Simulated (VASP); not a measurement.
# BaC2 (R-3m) in VASP: single point with PBEsol

Aim: the single point of BaC2 with PBEsol.

All numbers are computed with VASP 6.6.1; they aren't measurements. Logs are shortened: lines on timing, memory, paths and dates and some standing lists are left out, and cuts for length are marked.

**1. The cell of the first run**

Symmetry: R-3m, No. 166, trigonal system. The conventional cell has a = 5.245 Å, b = 5.245 Å, c = 7.021 Å, α = 90.00°, β = 90.00°, γ = 120.00°. Within 3.6 Å of Ba (site symmetry -3m) lie 14 C at 2.74 to 3.60 Å. C (site symmetry 3m) has 1 C at 1.54 Å within 2.1 Å.

**2. Single point, PBEsol (strained)**

INCAR

```
SYSTEM = BaC2
ALGO = Normal
EDIFF = 1E-7
ENCUT = 520
GGA = PS
ISIF = 2
ISMEAR = 0
LASPH = .True.
LCHARG = .True.
LELF = .True.
LREAL = .False.
LVHAR = .True.
LWAVE = .False.
NBANDS = 16
NELM = 80
PREC = Accurate
SIGMA = 0.02
```

KPOINTS

```
k-points
0
Gamma
  9 9 9
  0 0 0
```

POSCAR

```
BaC2
1.0
    2.6226932133      1.5142126328      2.3404748745
   -2.6226932133      1.5142126328      2.3404748745
    0.0000000000     -3.0284252654      2.3404748745
Ba C
1 2
Direct
    0.0000000000      0.0000000000      0.0000000000
    0.6095703087      0.6095703087      0.6095703087
    0.3904296913      0.3904296913      0.3904296913
```

Potentials or basis: VASP PAW PBE potentials, release 64 (Ba_sv, C).

Started as:

```sh
cat potpaw_PBE.64/Ba_sv/POTCAR potpaw_PBE.64/C/POTCAR > POTCAR
mpirun -np 1 vasp_std > vasp.out
```

OUTCAR:

```text
SYSTEM = BaC2
   EDIFF = 1E-7
   ENCUT = 520
   GGA = PS
   ISIF = 2
   ISMEAR = 0
   LASPH = .True.
   LREAL = .False.
   NELM = 80
   PREC = Accurate

 ion  position               nearest neighbor table
   1  0.000  0.000  0.000-   2 2.74   3 2.74   2 3.05   2 3.05   3 3.05   3 3.05   2 3.05   3 3.05

   2  0.610  0.610  0.610-   3 1.54   1 2.74   1 3.05   1 3.05   1 3.05
   3  0.390  0.390  0.390-   2 1.54   1 2.74   1 3.05   1 3.05   1 3.05

  LATTYP: Found a trigonal (rhomboedric) cell.
 ALAT       =     3.8274250125
 COS(alpha) =     0.0609005220

  Lattice vectors:

 A1 = (   2.6226932133,   1.5142126328,   2.3404748745)
 A2 = (  -2.6226932133,   1.5142126328,   2.3404748745)
 A3 = (   0.0000000000,  -3.0284252654,   2.3404748745)

Analysis of symmetry for initial positions (statically):
=====================================================================
 Subroutine PRICEL returns:
 Original cell was already a primitive cell.

 Routine SETGRP: Setting up the symmetry group for a
 trigonal (rhombohedral) supercell.

 Subroutine GETGRP returns: Found 12 space group operations
 (whereof 12 operations were pure point group operations)
 out of a pool of 12 trial point group operations.

The static configuration has the point symmetry D_3d.

Analysis of symmetry for dynamics (positions and initial velocities):
=====================================================================
 Subroutine PRICEL returns:
 Original cell was already a primitive cell.

 Routine SETGRP: Setting up the symmetry group for a
 trigonal (rhombohedral) supercell.

 Subroutine GETGRP returns: Found 12 space group operations
 (whereof 12 operations were pure point group operations)
 out of a pool of 12 trial point group operations.

The dynamic configuration has the point symmetry D_3d.

 Subroutine INISYM returns: Found 12 space group operations
 (whereof 12 operations are pure point group operations),
 and found     1 'primitive' translations

----------------------------------------------------------------------------------------

                                     Primitive cell

  volume of cell :      55.7686

  direct lattice vectors                    reciprocal lattice vectors
     2.622693213  1.514212633  2.340474874     0.190643724  0.110068205  0.142421240
    -2.622693213  1.514212633  2.340474874    -0.190643724  0.110068205  0.142421240
     0.000000000 -3.028425265  2.340474874     0.000000000 -0.220136410  0.142421240

  length of vectors
     3.827425013  3.827425013  3.827425012     0.262190482  0.262190482  0.262190482

  position of ions in fractional coordinates (direct lattice)
     0.000000000  0.000000000  0.000000000
     0.609570309  0.609570309  0.609570309
     0.390429691  0.390429691  0.390429691

  ion indices of the primitive-cell ions
   primitive index   ion index
                 1           1
                 2           2
                 3           3

----------------------------------------------------------------------------------------

 KPOINTS: k-points

Automatic generation of k-mesh.
 Grid dimensions read from file:
 generate k-points for:    9    9    9

 Generating k-lattice:

  Cartesian coordinates                     Fractional coordinates (reciprocal lattice)
     0.021182636  0.012229801  0.015824582     0.111111111  0.000000000 -0.000000000
    -0.021182636  0.012229801  0.015824582     0.000000000  0.111111111 -0.000000000
     0.000000000 -0.024459601  0.015824582     0.000000000  0.000000000  0.111111111

  Length of vectors
     0.029132276  0.029132276  0.029132276

  Shift w.r.t. Gamma in fractional coordinates (k-lattice)
     0.000000000  0.000000000  0.000000000

 Subroutine IBZKPT returns following result:
 ===========================================

 Found     85 irreducible k-points:

 Following reciprocal coordinates:
            Coordinates               Weight
  0.000000  0.000000  0.000000      1.000000
  0.111111  0.000000  0.000000      6.000000
  0.222222  0.000000  0.000000      6.000000
  0.333333  0.000000  0.000000      6.000000
  0.444444  0.000000  0.000000      6.000000
  0.111111  0.111111  0.000000      6.000000
[... 16 lines left out ...]
 -0.333333  0.333333  0.000000      6.000000
  0.444444  0.444444  0.000000      6.000000
 [... further k-points ...]
   k-points           NKPTS =     85   k-points in BZ     NKDIM =     85   number of bands    NBANDS=     16
   number of dos      NEDOS =    301   number of ions     NIONS =      3
   total plane-waves  NPLWV =  21952
   dimension x,y,z NGX =    28 NGY =   28 NGZ =   28
   dimension x,y,z NGXF=    56 NGYF=   56 NGZF=   56
   ions per type =               1   2
   NGX,Y,Z   is equivalent  to a cutoff of  12.16, 12.16, 12.16 a.u.
   NGXF,Y,Z  is equivalent  to a cutoff of  24.32, 24.32, 24.32 a.u.
 SYSTEM =  BaC2
   PREC   = accura    normal or accurate (medium, high low for compatibility)
   ISTART =      0    job   : 0-new  1-cont  2-samecut
   ICHARG =      2    charge: 1-file 2-atom 10-const
   ISPIN  =      1    spin polarized calculation?
   LNONCOLLINEAR =      F non collinear calculations
   LSORBIT =      F    spin-orbit coupling
   LASPH  =      T    aspherical Exc in radial PAW
   ENCUT  =  520.0 eV  38.22 Ry    6.18 a.u.   7.12  7.12  7.12*2*pi/ulx,y,z
   NELM   =     80;   NELMIN=  2; NELMDL= -5     # of ELM steps
   EDIFF  = 0.1E-06   stopping-criterion for ELM
   LREAL  =      F    real-space projection
   EDIFFG = 0.1E-05   stopping-criterion for IOM
   NSW    =      0    number of steps for IOM
   IBRION =     -1    ionic relax: 0-MD 1-quasi-New 2-CG
   NFREE  =      0    steps in history (QN), initial steepest desc. (CG)
   ISIF   =      2    stress and relaxation
   ISYM   =      2    0-nonsym 1-usesym 2-fastsym
   POTIM  = 0.5000    time-step for ionic-motion
   TEBEG  =    0.0;   TEEND  =   0.0 temperature during run
   PSTRESS=    0.0 pullay stress
   NELECT =      18.0000    total number of electrons
   NUPDOWN=      -1.0000    fix difference up-down
   EMIN   =  10.00;   EMAX   =-10.00  energy-range for DOS
   EFERMI =   0.00;   METHOD = LEGACY
   ISMEAR =     0;   SIGMA  =   0.02  broadening in eV -4-tet -1-fermi 0-gaus
   EFERMI_NEDOS =   21; number of points for ismear=-14 and -15
   IALGO  =     38    algorithm
   IMIX   =      4    mixing-type and parameters
     AMIX     =   0.40;   BMIX     =  1.00
     AMIX_MAG =   1.60;   BMIX_MAG =  1.00
  volume/ion in A,a.u.               =      18.59       125.45
  Fermi-wavevector in a.u.,A,eV,Ry     =   1.122973  2.122110 17.157863  1.261067
  Thomas-Fermi vector in A             =   2.259636
   LORBIT       =      0    0 simple, 1 ext, 2 COOP (PROOUT), +10 PAW based schemes
   GGA     = PS    functional components
   LHFCALC =     F    Hartree Fock is set to
   AEXX    =    0.0000 exact exchange contribution
   IVDW    =     0    specifies the selected vdW correction
   LEPSILON=     F    determine dielectric tensor
   LRPA    =     F    only Hartree local field effects (RPA)
 non-spin polarized calculation
 Gauss-broadening in eV      SIGMA  =   0.02
  energy-cutoff  :      520.00
  volume of cell :       55.77
 maximum number of plane-waves:      1519
   NGX = 15   NGY = 15   NGZ = 15

 number of electron      18.0000002 magnetization

 Free energy of the ion-electron system (eV)
  ---------------------------------------------------
  ext. energy  EPLUGINS =         0.00000000
  ---------------------------------------------------
  free energy    TOTEN  =       -18.98219219 eV

  energy without entropy =      -18.98219219  energy(sigma->0) =      -18.98219219

 E-fermi :   2.2780     XC(G=0):  -9.9460

 val. band max:        2.1013349347   @ k =   0.0000   0.0000   0.0000
 cond. band min:       2.4229539551   @ k =   0.0000   0.0000   0.0000
 fundamental gap:      0.3216190204
 Fermi energy:         2.2779505292

 k-point     1 :       0.0000    0.0000    0.0000
  band No.  band energies     occupation
      1     -24.2448      2.00000
      2      -9.3655      2.00000
      3      -9.1707      2.00000
      4      -9.1034      2.00000
      5      -9.1034      2.00000
      6      -1.3804      2.00000
[... 8 lines left out ...]
     15      10.8800      0.00000
     16      10.8800      0.00000

 k-point     2 :       0.1111    0.0000    0.0000
  band No.  band energies     occupation
      1     -24.2330      2.00000
      2      -9.7880      2.00000
      3      -9.1296      2.00000
      4      -9.0894      2.00000
      5      -8.7578      2.00000
      6      -1.6576      2.00000
[... 8 lines left out ...]
     15      10.5692      0.00000
     16      10.8520      0.00000

 k-point     3 :       0.2222    0.0000    0.0000
  band No.  band energies     occupation
      1     -24.2027      2.00000
      2     -10.3058      2.00000
      3      -9.0711      2.00000
      4      -9.0534      2.00000
      5      -8.3690      2.00000
      6      -2.2287      2.00000
[... 8 lines left out ...]
     15       9.9450      0.00000
     16      10.4912      0.00000

 k-point     4 :       0.3333    0.0000    0.0000
  band No.  band energies     occupation
      1     -24.1677      2.00000
      2     -10.7287      2.00000
      3      -9.0118      2.00000
      4      -9.0022      2.00000
      5      -8.0593      2.00000
      6      -2.7783      2.00000
[... 8 lines left out ...]
     15       9.4335      0.00000
     16      10.2891      0.00000

 k-point     5 :       0.4444    0.0000    0.0000
  band No.  band energies     occupation
      1     -24.1447      2.00000
      2     -10.9653      2.00000
      3      -8.9842      2.00000
      4      -8.9555      2.00000
      5      -7.8763      2.00000
      6      -3.1114      2.00000
[... 8 lines left out ...]
     15       9.3021      0.00000
     16      10.0966      0.00000

 k-point     6 :       0.1111    0.1111    0.0000
  band No.  band energies     occupation
      1     -24.2217      2.00000
      2      -9.9129      2.00000
      3      -9.2162      2.00000
      4      -9.0942      2.00000
      5      -8.5619      2.00000
      6      -2.0360      2.00000
[... 8 lines left out ...]
     15      10.2805      0.00000
     16      10.6992      0.00000

 k-point     7 :       0.2222    0.1111    0.0000
  band No.  band energies     occupation
      1     -24.1919      2.00000
      2     -10.2828      2.00000
      3      -9.2289      2.00000
      4      -9.0485      2.00000
      5      -8.2861      2.00000
      6      -2.5049      2.00000
[... 8 lines left out ...]
     15       9.7068      0.00000
     16      10.2434      0.00000

 k-point     8 :       0.3333    0.1111    0.0000
  band No.  band energies     occupation
      1     -24.1572      2.00000
      2     -10.6658      2.00000
      3      -9.1589      2.00000
      4      -8.9929      2.00000
      5      -8.0809      2.00000
      6      -2.8915      2.00000
[... 8 lines left out ...]
     15       9.3208      0.00000
     16      10.1680      0.00000

 k-point     9 :       0.4444    0.1111   -0.0000
  band No.  band energies     occupation
      1     -24.1340      2.00000
      2     -10.8943      2.00000
      3      -9.1164      2.00000
      4      -8.9547      2.00000
      5      -7.9629      2.00000
      6      -3.0506      2.00000
[... 8 lines left out ...]
     15       9.2722      0.00000
     16       9.9976      0.00000
[... 172 lines left out ...]
 k-point    19 :      -0.2222    0.2222    0.0000
  band No.  band energies     occupation
      1     -24.1610      2.00000
      2     -10.3282      2.00000
      3      -9.6289      2.00000
      4      -8.9952      2.00000
      5      -8.1092      2.00000
      6      -1.8973      2.00000
[... 8 lines left out ...]
     15       9.8377      0.00000
     16      10.3432      0.00000

 k-point    20 :       0.3333    0.3333    0.0000
  band No.  band energies     occupation
      1     -24.0965      2.00000
      2     -10.4158      2.00000
      3      -9.7675      2.00000
      4      -8.9105      2.00000
      5      -8.3854      2.00000
      6      -2.7323      2.00000
[... 8 lines left out ...]
     15       9.8701      0.00000
     16      10.4518      0.00000

 k-point    21 :       0.4444    0.3333   -0.0000
  band No.  band energies     occupation
      1     -24.0745      2.00000
      2     -10.4400      2.00000
      3      -9.8028      2.00000
      4      -8.8780      2.00000
      5      -8.5563      2.00000
      6      -2.5137      2.00000
[... 8 lines left out ...]
     15      10.1333      0.00000
     16      10.6683      0.00000

 k-point    22 :      -0.4444    0.3333    0.0000
  band No.  band energies     occupation
      1     -24.0738      2.00000
      2     -10.4072      2.00000
      3      -9.9057      2.00000
      4      -8.8746      2.00000
      5      -8.5021      2.00000
      6      -2.2507      2.00000
[... 8 lines left out ...]
     15       9.9700      0.00000
     16      11.1433      0.00000

 k-point    23 :      -0.3333    0.3333    0.0000
  band No.  band energies     occupation
      1     -24.0949      2.00000
      2     -10.3477      2.00000
      3      -9.9788      2.00000
      4      -8.9019      2.00000
      5      -8.2875      2.00000
      6      -2.0790      2.00000
[... 8 lines left out ...]
     15       9.7203      0.00000
     16      10.8583      0.00000

 k-point    24 :       0.4444    0.4444    0.0000
  band No.  band energies     occupation
      1     -24.0532      2.00000
      2     -10.2661      2.00000
      3      -9.9398      2.00000
      4      -8.8617      2.00000
      5      -8.8465      2.00000
      6      -2.2580      2.00000
[... 8 lines left out ...]
     15      11.1234      0.00000
     16      11.4271      0.00000

 [... further k-points ...]

------------------------ aborting loop because EDIFF is reached ----------------------------------------

  FORCE on cell =-STRESS in cart. coord.  units (eV):
  Direction    XX          YY          ZZ          XY          YZ          ZX
  --------------------------------------------------------------------------------------
  -------------------------------------------------------------------------------------
  Total       -0.0226299     -0.0226299     -8.3927404      0.0000000     -0.0000000      0.0000000
  in kB       -0.6501354     -0.6501354   -241.1153078      0.0000000     -0.0000000      0.0000000
  external PRESSURE =     -80.8051928 kB  Pullay stress =       0.0000000 kB

 VOLUME and BASIS-vectors are now :
 -----------------------------------------------------------------------------
  energy-cutoff  :      520.00
  volume of cell :       55.77
      direct lattice vectors                 reciprocal lattice vectors
     2.622693213  1.514212633  2.340474874     0.190643724  0.110068205  0.142421240
    -2.622693213  1.514212633  2.340474874    -0.190643724  0.110068205  0.142421240
     0.000000000 -3.028425265  2.340474874     0.000000000 -0.220136410  0.142421240

 POSITION                                       TOTAL-FORCE (eV/Angst)
 -----------------------------------------------------------------------------------
      0.00000      0.00000      0.00000         0.000000     -0.000000      0.000000
      0.00000      0.00000      4.28005         0.000000     -0.000000     -9.445881
      0.00000      0.00000      2.74137         0.000000      0.000000      9.445881
 -----------------------------------------------------------------------------------
    total drift:                               -0.000000      0.000000      0.000000

  FREE ENERGIE OF THE ION-ELECTRON SYSTEM (eV)
  ---------------------------------------------------
  free  energy   TOTEN  =       -18.9821921938 eV

  energy  without entropy=      -18.9821921938  energy(sigma->0) =      -18.98219219
```

Wall time 35 s (1 thread of Intel Xeon 6975P-C, shared host); peak memory 0.21 GiB.

Results:

```yaml
Free_energy: -18.9822 eV
Pressure: -8.1 GPa
Largest_force: 9.446 eV/Å
Band_gap_on_the_k_mesh: 0.32 eV, direct
```

Forces in eV/Å, atoms in the order of the input:
```
Ba   0.000  0.000  0.000
C    0.000  0.000 -9.446
C    0.000  0.000  9.446
```

Caveat: the cell differs from its parent crystal (strained); the PAW data sets were made with another functional, which shifts forces and pressure a little; spin-orbit coupling is left out, which moves the levels of the heavy elements. A k mesh can miss the band edges.
